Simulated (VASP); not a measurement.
# Hf7TaO16 (a cell with a defect) in VASP: relaxation of the atoms with PBE

Aim: the relaxation of the atoms of Hf7TaO16 (a cell with a defect) with PBE.

All numbers are computed with VASP 6.6.1; they aren't measurements. Logs are shortened: lines on timing, memory, paths and dates and some standing lists are left out, and cuts for length are marked.

## Step 1: The cell of the first run

The cell holds a defect, 24 atoms: a = 7.234 Å, b = 7.234 Å, c = 7.234 Å, α = 60.00°, β = 60.00°, γ = 60.00°.

## Step 2: Relaxation of the atoms, PBE

Input file INCAR:

```
  PREC = Accurate
  ENCUT = 520
  EDIFF = 1E-7
  ISMEAR = -1
  SIGMA = 0.01
  LREAL = Auto
  LASPH = True
  NELM = 60
  ALGO = Normal
  ISIF = 2
  LWAVE = False
  LCHARG = False
  GGA = PE
  IBRION = 2
  NSW = 60
  EDIFFG = -0.03
  NELECT = 176.0
```

Input file KPOINTS:

```
Automatic mesh
0
Gamma
  3 3 3
```

Input file POSCAR:

```
Hf7TaO16
1.0
    0.0000000000      5.1150000000      5.1150000000
    5.1150000000      0.0000000000      5.1150000000
    5.1150000000      5.1150000000      0.0000000000
Ta Hf O
1 7 16
Direct
    0.0000000000      0.0000000000      0.0000000000
    0.0000000000      0.0000000000      0.5000000000
    0.0000000000      0.5000000000      0.0000000000
    0.0000000000      0.5000000000      0.5000000000
    0.5000000000      0.0000000000      0.0000000000
    0.5000000000      0.0000000000      0.5000000000
    0.5000000000      0.5000000000      0.0000000000
    0.5000000000      0.5000000000      0.5000000000
    0.1250000000      0.1250000000      0.1250000000
    0.1250000000      0.1250000000      0.6250000000
    0.1250000000      0.6250000000      0.1250000000
    0.1250000000      0.6250000000      0.6250000000
    0.6250000000      0.1250000000      0.1250000000
    0.6250000000      0.1250000000      0.6250000000
    0.6250000000      0.6250000000      0.1250000000
    0.6250000000      0.6250000000      0.6250000000
    0.3750000000      0.3750000000      0.3750000000
    0.3750000000      0.3750000000      0.8750000000
    0.3750000000      0.8750000000      0.3750000000
    0.3750000000      0.8750000000      0.8750000000
    0.8750000000      0.3750000000      0.3750000000
    0.8750000000      0.3750000000      0.8750000000
    0.8750000000      0.8750000000      0.3750000000
    0.8750000000      0.8750000000      0.8750000000
```

Potentials or basis: VASP PAW PBE potentials, release 64 (Ta_pv, Hf_pv, O).

The run is started by

```sh
> cat potpaw_PBE.64/Ta_pv/POTCAR potpaw_PBE.64/Hf_pv/POTCAR potpaw_PBE.64/O/POTCAR > POTCAR
> mpirun -np 1 vasp_std > vasp.out
```

OUTCAR:

```text
PREC = Accurate
   ENCUT = 520
   EDIFF = 1E-7
   ISMEAR = -1
   LREAL = Auto
   LASPH = True
   NELM = 60
   ISIF = 2
   GGA = PE
   IBRION = 2
   NSW = 60
   EDIFFG = -0.03
   NELECT = 176.0

 ion  position               nearest neighbor table
   1  0.000  0.000  0.000-   9 2.21  10 2.21  11 2.21  13 2.21  20 2.21  22 2.21  23 2.21  24 2.21
                             5 3.62   2 3.62   3 3.62   2 3.62   4 3.62   6 3.62   3 3.62   4 3.62
   2  0.000  0.000  0.500-   9 2.21  10 2.21  12 2.21  14 2.21  19 2.21  21 2.21  23 2.21  24 2.21
                             6 3.62   1 3.62   4 3.62   1 3.62   3 3.62   5 3.62   3 3.62   4 3.62
   3  0.000  0.500  0.000-   9 2.21  11 2.21  12 2.21  15 2.21  18 2.21  21 2.21  22 2.21  24 2.21
                             7 3.62   1 3.62   4 3.62   2 3.62   4 3.62   8 3.62   1 3.62   2 3.62
   4  0.000  0.500  0.500-  10 2.21  11 2.21  12 2.21  16 2.21  17 2.21  21 2.21  22 2.21  23 2.21
                             8 3.62   2 3.62   3 3.62   1 3.62   3 3.62   7 3.62   1 3.62   2 3.62
   5  0.500  0.000  0.000-   9 2.21  13 2.21  14 2.21  15 2.21  18 2.21  19 2.21  20 2.21  24 2.21
                             7 3.62   1 3.62   6 3.62   2 3.62   6 3.62   8 3.62   3 3.62   7 3.62
   6  0.500  0.000  0.500-  10 2.21  13 2.21  14 2.21  16 2.21  17 2.21  19 2.21  20 2.21  23 2.21
                             8 3.62   2 3.62   5 3.62   1 3.62   5 3.62   7 3.62   4 3.62   7 3.62
   7  0.500  0.500  0.000-  11 2.21  13 2.21  15 2.21  16 2.21  17 2.21  18 2.21  20 2.21  22 2.21
                             8 3.62   3 3.62   5 3.62   4 3.62   6 3.62   8 3.62   1 3.62   5 3.62
   8  0.500  0.500  0.500-  12 2.21  14 2.21  15 2.21  16 2.21  17 2.21  18 2.21  19 2.21  21 2.21
                             7 3.62   4 3.62   6 3.62   3 3.62   5 3.62   7 3.62   2 3.62   5 3.62
   9  0.125  0.125  0.125-   1 2.21   2 2.21   3 2.21   5 2.21
  10  0.125  0.125  0.625-   1 2.21   2 2.21   4 2.21   6 2.21
  11  0.125  0.625  0.125-   1 2.21   3 2.21   4 2.21   7 2.21
  12  0.125  0.625  0.625-   2 2.21   3 2.21   4 2.21   8 2.21
  13  0.625  0.125  0.125-   1 2.21   5 2.21   6 2.21   7 2.21
  14  0.625  0.125  0.625-   2 2.21   5 2.21   6 2.21   8 2.21
[... 8 lines left out ...]
  23  0.875  0.875  0.375-   1 2.21   2 2.21   4 2.21   6 2.21
  24  0.875  0.875  0.875-   1 2.21   2 2.21   3 2.21   5 2.21

  LATTYP: Found a face centered cubic cell.
 ALAT       =    10.2300000000

  Lattice vectors:

 A1 = (   0.0000000000,   5.1150000000,   5.1150000000)
 A2 = (   5.1150000000,   0.0000000000,   5.1150000000)
 A3 = (   5.1150000000,   5.1150000000,   0.0000000000)

Analysis of symmetry for initial positions (statically):
=====================================================================
 Subroutine PRICEL returns:
 Original cell was already a primitive cell.

 Routine SETGRP: Setting up the symmetry group for a
 face centered cubic supercell.

 Subroutine GETGRP returns: Found 48 space group operations
 (whereof 48 operations were pure point group operations)
 out of a pool of 48 trial point group operations.

The static configuration has the point symmetry O_h .

Analysis of symmetry for dynamics (positions and initial velocities):
=====================================================================
 Subroutine PRICEL returns:
 Original cell was already a primitive cell.

 Routine SETGRP: Setting up the symmetry group for a
 face centered cubic supercell.

 Subroutine GETGRP returns: Found 48 space group operations
 (whereof 48 operations were pure point group operations)
 out of a pool of 48 trial point group operations.

The dynamic configuration has the point symmetry O_h .

 Subroutine INISYM returns: Found 48 space group operations
 (whereof 48 operations are pure point group operations),
 and found     1 'primitive' translations

----------------------------------------------------------------------------------------

                                     Primitive cell

  volume of cell :     267.6498

  direct lattice vectors                    reciprocal lattice vectors
     0.000000000  5.115000000  5.115000000    -0.097751711  0.097751711  0.097751711
     5.115000000  0.000000000  5.115000000     0.097751711 -0.097751711  0.097751711
     5.115000000  5.115000000  0.000000000     0.097751711  0.097751711 -0.097751711

  length of vectors
     7.233702372  7.233702372  7.233702372     0.169310929  0.169310929  0.169310929

  position of ions in fractional coordinates (direct lattice)
     0.000000000  0.000000000  0.000000000
     0.000000000  0.000000000  0.500000000
     0.000000000  0.500000000  0.000000000
     0.000000000  0.500000000  0.500000000
     0.500000000  0.000000000  0.000000000
     0.500000000  0.000000000  0.500000000
[... 16 lines left out ...]
     0.875000000  0.875000000  0.375000000
     0.875000000  0.875000000  0.875000000

  ion indices of the primitive-cell ions
   primitive index   ion index
                 1           1
                 2           2
                 3           3
                 4           4
                 5           5
                 6           6
[... 16 lines left out ...]
                23          23
                24          24

----------------------------------------------------------------------------------------

 KPOINTS: Automatic mesh

Automatic generation of k-mesh.
 Grid dimensions read from file:
 generate k-points for:    3    3    3

 Generating k-lattice:

  Cartesian coordinates                     Fractional coordinates (reciprocal lattice)
    -0.032583904  0.032583904  0.032583904     0.333333333  0.000000000  0.000000000
     0.032583904 -0.032583904  0.032583904     0.000000000  0.333333333  0.000000000
     0.032583904  0.032583904 -0.032583904     0.000000000  0.000000000  0.333333333

  Length of vectors
     0.056436976  0.056436976  0.056436976

  Shift w.r.t. Gamma in fractional coordinates (k-lattice)
     0.000000000  0.000000000  0.000000000

 Subroutine IBZKPT returns following result:
 ===========================================

 Found      4 irreducible k-points:

 Following reciprocal coordinates:
            Coordinates               Weight
  0.000000  0.000000  0.000000      1.000000
  0.333333  0.000000  0.000000      8.000000
  0.333333  0.333333  0.000000      6.000000
 -0.333333  0.333333  0.000000     12.000000
   k-points           NKPTS =      4   k-points in BZ     NKDIM =      4   number of bands    NBANDS=    105
   number of dos      NEDOS =    301   number of ions     NIONS =     24
   total plane-waves  NPLWV = 157464
   dimension x,y,z NGX =    54 NGY =   54 NGZ =   54
   dimension x,y,z NGXF=   108 NGYF=  108 NGZF=  108
   ions per type =               1   7  16
   NGX,Y,Z   is equivalent  to a cutoff of  12.41, 12.41, 12.41 a.u.
   NGXF,Y,Z  is equivalent  to a cutoff of  24.82, 24.82, 24.82 a.u.
 SYSTEM =  unknown system
   PREC   = accura    normal or accurate (medium, high low for compatibility)
   ISTART =      0    job   : 0-new  1-cont  2-samecut
   ICHARG =      2    charge: 1-file 2-atom 10-const
   ISPIN  =      1    spin polarized calculation?
   LNONCOLLINEAR =      F non collinear calculations
   LSORBIT =      F    spin-orbit coupling
   LASPH  =      T    aspherical Exc in radial PAW
   ENCUT  =  520.0 eV  38.22 Ry    6.18 a.u.  13.45 13.45 13.45*2*pi/ulx,y,z
   NELM   =     60;   NELMIN=  2; NELMDL= -5     # of ELM steps
   EDIFF  = 0.1E-06   stopping-criterion for ELM
   LREAL  =      T    real-space projection
   EDIFFG = -.3E-01   stopping-criterion for IOM
   NSW    =     60    number of steps for IOM
   IBRION =      2    ionic relax: 0-MD 1-quasi-New 2-CG
   NFREE  =      1    steps in history (QN), initial steepest desc. (CG)
   ISIF   =      2    stress and relaxation
   ISYM   =      2    0-nonsym 1-usesym 2-fastsym
   POTIM  = 0.5000    time-step for ionic-motion
   TEBEG  =    0.0;   TEEND  =   0.0 temperature during run
   PSTRESS=    0.0 pullay stress
   NELECT =     176.0000    total number of electrons
   NUPDOWN=      -1.0000    fix difference up-down
   EMIN   =  10.00;   EMAX   =-10.00  energy-range for DOS
   EFERMI =   0.00;   METHOD = LEGACY
   ISMEAR =    -1;   SIGMA  =   0.01  broadening in eV -4-tet -1-fermi 0-gaus
   EFERMI_NEDOS =   21; number of points for ismear=-14 and -15
   IALGO  =     38    algorithm
   IMIX   =      4    mixing-type and parameters
     AMIX     =   0.40;   BMIX     =  1.00
     AMIX_MAG =   1.60;   BMIX_MAG =  1.00
  volume/ion in A,a.u.               =      11.15        75.26
  Fermi-wavevector in a.u.,A,eV,Ry     =   1.423607  2.690227 27.574337  2.026657
  Thomas-Fermi vector in A             =   2.544186
   LORBIT       =      0    0 simple, 1 ext, 2 COOP (PROOUT), +10 PAW based schemes
   GGA     = PE    functional components
   LHFCALC =     F    Hartree Fock is set to
   AEXX    =    0.0000 exact exchange contribution
   IVDW    =     0    specifies the selected vdW correction
   LEPSILON=     F    determine dielectric tensor
   LRPA    =     F    only Hartree local field effects (RPA)
 conjugate gradient relaxation of ions
 non-spin polarized calculation
  energy-cutoff  :      520.00
  volume of cell :      267.65
 maximum number of plane-waves:      7239
 NGX is ok and might be reduce to    54
   NGX = 27   NGY = 27   NGZ = 27

--------------------------------------- Ionic step        1  -------------------------------------------

 number of electron     175.9999946 magnetization

 Free energy of the ion-electron system (eV)
  ---------------------------------------------------
  ext. energy  EPLUGINS =         0.00000000
  ---------------------------------------------------
  free energy    TOTEN  =      -246.67197757 eV

  energy without entropy =     -246.67197757  energy(sigma->0) =     -246.67197757

------------------------ aborting loop because EDIFF is reached ----------------------------------------

  FORCE on cell =-STRESS in cart. coord.  units (eV):
  Direction    XX          YY          ZZ          XY          YZ          ZX
  --------------------------------------------------------------------------------------
  -------------------------------------------------------------------------------------
  Total      -23.3631367    -23.3631367    -23.3631367      0.0000000      0.0000000     -0.0000000
  in kB     -139.8539777   -139.8539777   -139.8539777      0.0000000      0.0000000     -0.0000000
  external PRESSURE =    -139.8539777 kB  Pullay stress =       0.0000000 kB
[... 159 lines left out ...]
  energy  without entropy=     -247.0335985235  energy(sigma->0) =     -247.03359852

--------------------------------------- Ionic step        4  -------------------------------------------

 number of electron     176.0000008 magnetization

 Free energy of the ion-electron system (eV)
  ---------------------------------------------------
  ext. energy  EPLUGINS =         0.00000000
  ---------------------------------------------------
  free energy    TOTEN  =      -247.04142514 eV

  energy without entropy =     -247.04142514  energy(sigma->0) =     -247.04142514

 E-fermi :   4.3786     XC(G=0): -11.6759

 val. band max:        4.0653483737   @ k =   0.0000   0.0000   0.0000
 cond. band min:       6.6075248134   @ k =   0.0000   0.0000   0.0000
 fundamental gap:      2.5421764398
 Fermi energy:         4.3786377852

 k-point     1 :       0.0000    0.0000    0.0000
  band No.  band energies     occupation
      1     -31.1790      2.00000
      2     -31.1790      2.00000
      3     -31.1790      2.00000
      4     -26.1802      2.00000
      5     -26.1802      2.00000
      6     -26.1802      2.00000
[... 401 lines left out ...]
     99       8.7537      0.00000
    100       8.8373      0.00000
 [bands above 100 left out]

------------------------ aborting loop because EDIFF is reached ----------------------------------------

  FORCE on cell =-STRESS in cart. coord.  units (eV):
  Direction    XX          YY          ZZ          XY          YZ          ZX
  --------------------------------------------------------------------------------------
  -------------------------------------------------------------------------------------
  Total      -23.1101111    -23.1101111    -23.1101111      0.0000000      0.0000000     -0.0000000
  in kB     -138.3393421   -138.3393421   -138.3393421      0.0000000      0.0000000     -0.0000000
  external PRESSURE =    -138.3393421 kB  Pullay stress =       0.0000000 kB
[... 39 lines left out ...]
  FREE ENERGIE OF THE ION-ELECTRON SYSTEM (eV)
  ---------------------------------------------------
  free  energy   TOTEN  =      -247.0414251394 eV

  energy  without entropy=     -247.0414251394  energy(sigma->0) =     -247.04142514

 reached required accuracy - stopping structural energy minimisation
```

Run time: 23 min. Hardware: 1 thread of Oxide Virtual Turin-like, shared host; peak memory 0.45 GiB.

What came out:

- Free energy: -247.0414 eV
- Energy gained by relaxing: 15.4 meV/atom
- Ionic steps: 4
- Largest force after relaxing: 0.018 eV/Å

Forces in eV/Å, atoms in the order of the input:
```
Ta   0.000  0.000  0.000
Hf   0.000  0.000  0.000
Hf   0.000  0.000  0.000
Hf   0.000  0.000  0.000
Hf   0.000  0.000  0.000
Hf   0.000  0.000  0.000
Hf   0.000  0.000  0.000
Hf   0.000  0.000  0.000
O   -0.003 -0.003 -0.003
O    0.003  0.003 -0.003
O    0.003 -0.003  0.003
O   -0.010  0.010  0.010
O   -0.003  0.003  0.003
O    0.010 -0.010  0.010
O    0.010  0.010 -0.010
O   -0.010 -0.010 -0.010
O    0.010  0.010  0.010
O   -0.010 -0.010  0.010
O   -0.010  0.010 -0.010
O    0.003 -0.003 -0.003
O    0.010 -0.010 -0.010
O   -0.003  0.003 -0.003
O   -0.003 -0.003  0.003
O    0.003  0.003  0.003
```

Step by step:
```tsv
step	energy change (eV)	largest force (eV/Å)	pressure (GPa)
1	0.0000	1.2889	-13.99
2	-0.3614	0.2073	-13.85
3	-0.3616	0.2041	-13.84
4	-0.3694	0.0179	-13.83
```

Final structure:
```
Ta Hf O
1.0
     0.00000    5.11500    5.11500
     5.11500    0.00000    5.11500
     5.11500    5.11500    0.00000
Ta Hf O
1 7 16
Direct
  0.00000 0.00000 0.00000
  0.00000 0.00000 0.50000
  0.00000 0.50000 0.00000
  0.00000 0.50000 0.50000
  0.50000 0.00000 0.00000
  0.50000 0.00000 0.50000
  0.50000 0.50000 0.00000
  0.50000 0.50000 0.50000
  0.12146 0.12146 0.12146
  0.12146 0.12146 0.63561
  0.12146 0.63561 0.12146
  0.12053 0.62649 0.62649
  0.63561 0.12146 0.12146
  0.62649 0.12053 0.62649
  0.62649 0.62649 0.12053
  0.62649 0.62649 0.62649
  0.37351 0.37351 0.37351
  0.37351 0.37351 0.87947
  0.37351 0.87947 0.37351
  0.36439 0.87854 0.87854
  0.87947 0.37351 0.37351
  0.87854 0.36439 0.87854
  0.87854 0.87854 0.36439
  0.87854 0.87854 0.87854
```

Caveat: the cell carries a net charge on a neutralising background, which shifts energy and pressure; the cell is charged against a uniform background, so pressure and absolute levels hang on convention; spin-orbit coupling is left out, which moves the levels of the heavy elements.
